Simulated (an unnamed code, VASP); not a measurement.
**Cross-check of ZnSe (Stilleite) between VASP and the unnamed code**

Aim: how closely do two programs agree when they are given the same cell, functional and k mesh? The cell is taken from a series of runs on this material, whose earlier steps may have relaxed, scaled, displaced or heated it; both programs get it as it stands.

Program: the unnamed code. Level of theory: plane waves, with VASP 6.6.1 beside it; PBE. Results are calculated unless marked as measured.

**1. The structure**

It takes space group I-4m2 (No. 119, tetragonal). Conventional cell: a = 3.973 Å, b = 3.973 Å, c = 5.861 Å, α = 90.00°, β = 90.00°, γ = 90.00°. Nearest to Zn lie 4 Se at 2.47 Å. Nearest to Se lie 4 Zn at 2.47 Å. Farther neighbours and most contacts between anions are not listed.

As a file:

```cif
data_structure
_symmetry_space_group_name_H-M 'I-4m2'
_symmetry_Int_Tables_number 119
_cell_length_a 3.9725
_cell_length_b 3.9725
_cell_length_c 5.8613
_cell_angle_alpha 90.000
_cell_angle_beta 90.000
_cell_angle_gamma 90.000
_cell_volume 92.50
loop_
_atom_site_label
_atom_site_type_symbol
_atom_site_symmetry_multiplicity
_atom_site_Wyckoff_symbol
_atom_site_fract_x
_atom_site_fract_y
_atom_site_fract_z
_atom_site_occupancy
Zn1 Zn 2 a 0.00000 0.00000 0.00000 1
Se1 Se 2 c 0.00000 0.50000 0.25000 1
```

**2. The unnamed code: zone-centre phonons, PBE**

The unnamed code runs on its PAW soft_1 files.

Second derivatives magnify differences that forces hide, and they need a tight electronic threshold.

Contents of input.yaml:

```yaml
crystal:
  lattice:
    - [0.0, 2.8089882278, 2.9306607421]
    - [2.8089882278, 0.0, 2.9306607421]
    - [2.8089882278, 2.8089882278, 0.0]
  atoms:
    - { symbol: Zn, position: [0.0, 0.0, 0.0] }
    - { symbol: Se, position: [0.75, 0.75, 0.75] }
kpoints:
  mp_grid: { grid: [12, 12, 12] }
hamiltonian:
  xc: pbe
  pseudopotentials: { kind: paw, paw: { folder: soft_1 } }
scf:
  occupations: { method: fixed }
output:
  eigenvalues: true
phonons:
  method: dfpt
  dielectric: true
  rigid_motions: translations
```

The run is started by

```bash
$ dft run input.yaml --threads 4 --pin off --max-ram 10240MiB --backend cpu --events-out ev --progress --plain --runs-dir out
```

Numbers of over 12 decimals in the logs are rounded to 6 here.

The program printed:

```text
Engine: dft, x86_64-unknown-linux-gnu
Pseudopotentials: kind: paw
Pseudopotential: Zn, paw, valence charge 12, recommended cutoff 420 eV (normal), soft_1/Zn.paw
Pseudopotential: Se, paw, valence charge 16, recommended cutoff 420 eV (normal), soft_1/Se.paw
Functional definition: PBE
  parameter kappa = 0.804
  parameter beta = 0.066725
  exchange = pbe_x(kappa = kappa, mu = beta*pi^2/3)
  correlation = pbe_c(beta = beta)
Crystal: 2 atoms, lattice volume = 46.248 Å³
Basis set: ecut = 420 eV, 909 PW (Γ), exchange–correlation on 60×60×60 points (8 copies of the dense FFT grid, shifted against one another)
Bands: 18, of which v1, the nominal top of the filled ones, is band 14 counted from 1 (13 counted from 0)
Symmetry: 8 space group operations
k-points: 868 of 1728 (irreducible under 1 space group operation, time reversal used)
Non-local potential: Zn, projectors of the file, l = 0: 2, l = 1: 2, l = 2: 3, l = 3: 1
Non-local potential: Se, projectors of the file, l = 0: 2, l = 1: 2, l = 2: 3, l = 3: 1
PAW form: soft (Blöchl's): semilocal exchange-correlation on the pseudo side does not see the compensation charge
PAW one-centre angular grid: Zn, 590 points (default); XC on 64 Gauss nodes
PAW one-centre angular grid: Se, 590 points (default); XC on 64 Gauss nodes
Initial density: superposition of atomic densities (chi_scale 0.1, normalization cell, long waves kept (reshape's long-wave potential 0.00 eV rms))
Initial wavefunctions: pseudopotential atomic-orbital guess
Functional: x = pbe(κ = 0.804, μ = 0.219515), c = pbe(β = 0.066725)
SCF iter   1: F=—  HF=-8789.879045 eV  |F-HF|=—  |Δ(HF+E_count)|=         —  Δρ=6.13e-2  dr2=1.07e0  ethr=3.10e-3  ⟨swp⟩=4.3  Hψ=75188  notcnv=0  defer=1432
preconditioner: auto → none  [insulator: Δε(μ)=1.014 eV  Ē_g=12.709 eV  n_scr=14 (ndim 8)  ℏωp=23.2 eV  f_vac=0.065  ε∞_Penn≈4.3]
SCF iter   2: F=—  HF=-8789.632442 eV  |F-HF|=—  |Δ(HF+E_count)|=   2.47e-1  Δρ=2.54e-2  dr2=2.01e-1  ethr=3.10e-3  ⟨swp⟩=3.0  Hψ=34500  notcnv=0  defer=1681
SCF iter   3: F=—  HF=-8789.544752 eV  |F-HF|=—  |Δ(HF+E_count)|=   8.77e-2  Δρ=1.22e-2  dr2=3.64e-2  ethr=7.19e-4  ⟨swp⟩=2.0  Hψ=31312  notcnv=0  defer=1675
SCF iter   4: F=—  HF=-8789.539211 eV  |F-HF|=—  |Δ(HF+E_count)|=   5.54e-3  Δρ=2.78e-3  dr2=2.06e-3  ethr=1.30e-4  ⟨swp⟩=2.0  Hψ=31298  notcnv=0  defer=1686
SCF iter   5: F=—  HF=-8789.539483 eV  |F-HF|=—  |Δ(HF+E_count)|=   2.72e-4  Δρ=1.01e-3  dr2=3.10e-4  ethr=7.36e-6  ⟨swp⟩=2.0  Hψ=25189  notcnv=0  defer=1735
SCF iter   6: F=—  HF=-8789.539566 eV  |F-HF|=—  |Δ(HF+E_count)|=   8.34e-5  Δρ=7.94e-5  dr2=2.23e-6  ethr=1.11e-6  ⟨swp⟩=2.0  Hψ=29511  notcnv=0  defer=1735
SCF iter   7: F=—  HF=-8789.539564 eV  |F-HF|=—  |Δ(HF+E_count)|=   1.84e-6  Δρ=3.75e-5  dr2=5.46e-7  ethr=7.97e-9  ⟨swp⟩=2.0  Hψ=27776  notcnv=0  defer=80
SCF iter   8: F=—  HF=-8789.539564 eV  |F-HF|=—  |Δ(HF+E_count)|=   1.41e-7  Δρ=1.30e-5  dr2=4.20e-8  ethr=1.95e-9  ⟨swp⟩=3.0  Hψ=27776  notcnv=0  defer=99
SCF iter   9: F=—  HF=-8789.539564 eV  |F-HF|=—  |Δ(HF+E_count)|=   7.69e-9  Δρ=1.32e-6  dr2=4.71e-10  ethr=1.50e-10  ⟨swp⟩=2.0  Hψ=22221  notcnv=0  defer=96
SCF iter  10: F=-8789.539564 eV  HF=-8789.539564 eV  |F-HF|=0.00e0  |Δ(HF+E_count)|=  2.73e-11  Δρ=1.07e-7  dr2=2.31e-12  ethr=1.00e-12  ⟨swp⟩=8.6  Hψ=100644  notcnv=0
SCF 1 converged in 10 iterations: F = -8789.539564 eV  dr2 = 2.31e-12
  greatest PAW one-centre occupation: 1.000 electrons in one spin orbital (limit 2), on the Se atom at site 1 (counted from 0), in its partial waves of l = 2
NSCF: frozen V_eff on 3 k-points
DFPT response loops at Γ: preconditioner auto → none (the input reference at scf.mixing.eps_inf says where Resta's filter doesn't serve); β = 0.50; Broyden in place of MSR1
── the response to a field inside a basis, on 14×14×14 k-points: an SCF that follows is theirs, and a resumed run solves both again ──
Bands: 15, of which v1, the nominal top of the filled ones, is band 14 counted from 1 (13 counted from 0)
k-points: 735
Initial density: handed on by an earlier stage of this run
Initial wavefunctions: pseudopotential atomic-orbital guess (no wavefunctions were taken with the density)
Eigensolver: Dense (735 Hₖ)
SCF iter   1: F=—  HF=-8789.538954 eV  |F-HF|=—  |Δ(HF+E_count)|=         —  Δρ=2.54e-4  dr2=1.07e-5  ethr=1.00e-1
preconditioner: auto → none  [insulator: Δε(μ)=1.239 eV  Ē_g=9.409 eV  n_scr=14 (ndim 8)  ℏωp=23.2 eV  f_vac=0.122  ε∞_Penn≈7.1]
SCF iter   2: F=—  HF=-8789.538952 eV  |F-HF|=—  |Δ(HF+E_count)|=   2.25e-6  Δρ=2.89e-4  dr2=1.66e-5  ethr=3.81e-8
SCF iter   3: F=—  HF=-8789.538961 eV  |F-HF|=—  |Δ(HF+E_count)|=   8.82e-6  Δρ=2.61e-4  dr2=1.84e-5  ethr=3.81e-8
SCF iter   4: F=-8789.538952 eV  HF=-8789.538952 eV  |F-HF|=2.06e-8  |Δ(HF+E_count)|=   9.11e-6  Δρ=1.41e-5  dr2=4.63e-8  ethr=3.81e-8
SCF 1 converged in 4 iterations: F = -8789.538952 eV  dr2 = 4.63e-8
DFPT response loops at Γ: mixed as the last ones told, above
WARN: field response: ε∞ stands inside a basis, on 14×14×14 points; the force constants stand on the 12×12×12 k-mesh, whose period is 11.91 times the interband length at k = (0.0000, 0.0000, 0.0000), direct gap 1.158 eV, under 14: take them and everything formed from them as unconverged, and compare with a denser kpoints.mp_grid
SCF converged after 10 iterations
Free energy (F): -8789.539564 eV
Harris-Foulkes:  -8789.539564 eV  (|F-HF|=0.00e0)
Internal energy: -8789.539564 eV  (E = F + TS)
E sigma→0 (E₀):  -8789.539564 eV
Fermi energy:    6.380548 eV
--- Per-component energies (eV) ---
  E_band       = -392.911939
  E_kinetic    = 257.858058
  E_local      = -4862.631464  (includes V_loc(G=0)·N_el)
  E_nonlocal   = 466.125655
  E_hartree    = 2247.830087
  E_xc         = -163.342885
  E_vxc        = -141.139728  (∫ρ·V_xc dr)
  E_paw        = -4028.213970  (= ΣΔE_a)
  E_vpaw       = -608.784026  (= ΣTr[D̂ρ^β])
  E_aug_tail   = -0.000606  (compensation charges beyond the density's cutoff)
  E_ewald      = -2707.164438
  E_smearing   = -0.000000  (= −TS)
  E_closure    = 0.000000  (closes the sum)
  Σ components = -8789.539564   (vs F -8789.539564, Δ=0.00e0)
--- Band table (eV; the first three rows and the last of 868) ---
  k-point 0: bands = [... 10 lower, 0.2012, 6.2133, 6.3805, 6.3805, 7.5389, 12.1459, 12.1459, 12.1637]
  k-point 1: bands = [... 10 lower, 0.2001, 5.5753, 6.2009, 6.3176, 8.1535, 12.0558, 12.2686, 12.2908]
  k-point 2: bands = [... 10 lower, 0.1979, 4.4391, 6.0061, 6.1563, 8.8125, 12.1339, 12.5637, 12.5698]
  k-point 867: bands = [... 10 lower, 0.3503, 1.2085, 5.3583, 5.6074, 8.8190, 12.5873, 12.8887, 14.8563]
--- Phonons (Γ-DFPT): 4 representative perturbations + reference, on 868 of 1728 k-points (Σ response iterations 12) ---
  k mesh reduced under 1 symmetry operation, with k and −k counted as one. Each operation leaves every solved perturbation unchanged. A smaller set is not considered because the run solves the response to a homogeneous field
  ASR residual: 1.031e-4 → 0.000e0 eV/Å²; symmetrization residual: 4.216e-6 eV/Å²
  ASR residual per site (eV/Å²): 4.63e-5 1.03e-4
  Γ frequencies (cm⁻¹): 0.00 0.00 0.00 199.46 199.46 202.28
  ε∞ (high-frequency dielectric tensor):
        7.277818    -0.000000    -0.000000
       -0.000000     7.277818    -0.000000
       -0.000000    -0.000000     7.425105
  ε⁰ (static dielectric tensor: ions relaxed, cell fixed):
       10.361719    -0.000000    -0.000000
       -0.000000    10.361719     0.000000
       -0.000000     0.000000    10.839487
  ε⁰ − ε∞ (ionic part):
        3.083902     0.000000    -0.000000
        0.000000     3.083902     0.000000
       -0.000000     0.000000     3.414382
  softest optical mode at Γ: 199.46 cm⁻¹; the repairs (sum rule, projections) moved no ω² at Γ by more than (0.68 cm⁻¹)²
  Born effective charges Z* (e; rows j = field, columns β = displacement):
    site 0:
         2.03094    0.00000   -0.00000
         0.00000    2.03094   -0.00000
        -0.00000   -0.00000    2.16717
    site 1:
        -2.03094   -0.00000    0.00000
        -0.00000   -2.03094    0.00000
         0.00000    0.00000   -2.16717
  Z* charge neutrality: 1.136e-3 e pre-enforcement
  solved inside a basis spanned on kpoints, on 14×14×14 k-points transformed towards the longest dipole: ε∞ is read to err by 2.0e-2, Z* by 1.8e-2 e (field_mesh: kpoints solves on kpoints); Z* is corrected for what the basis lacks
  optical modes at Γ without the LO–TO term, one row a degenerate level:
      ω (cm⁻¹)  modes    IR ((D/Å)²/amu)
        199.46      2             5.3210
        202.28      1             3.0294
  optical modes at Γ + LO–TO along q̂ = [1.0000, 0.0000, 0.0000]:
      ω (cm⁻¹)  modes    IR ((D/Å)²/amu)
        199.46      1             2.6605
        202.28      1             3.0294
        238.00      1             2.6605
  optical modes at Γ + LO–TO along q̂ = [0.0000, 1.0000, 0.0000]:
      ω (cm⁻¹)  modes    IR ((D/Å)²/amu)
        199.46      1             2.6605
        202.28      1             3.0294
        238.00      1             2.6605
  optical modes at Γ + LO–TO along q̂ = [0.0000, 0.0000, 1.0000]:
      ω (cm⁻¹)  modes    IR ((D/Å)²/amu)
        199.46      2             5.3210
        244.40      1             3.0294
```

Elapsed: 6.4 min, on 4 threads of AMD EPYC (Zen 3), shared host; peak memory 3.4 GiB.

In the SCF lines HF is the Harris–Foulkes energy and dr2 the Hartree energy of the density residual, in eV; the loop may stop once dr2 is under the threshold and the program's other checks hold. Hψ counts applications of the Hamiltonian.

[end of part 1 of 2]

[Lines on the potential files, build, host, timing and source positions are cut from VASP's logs without a mark.]

[Logs are printed without paths, hosts, clocks, repeated set-up lines and the standing remarks that a program may print on its own settings, such as how far it seeks lower states.]

[Hosts, paths, dates, database ids (printed as entryN), source tags and the programs' standing remarks are cut or masked in the printed files.]

[VASP runs that did not converge can be left out without a line of their own.]
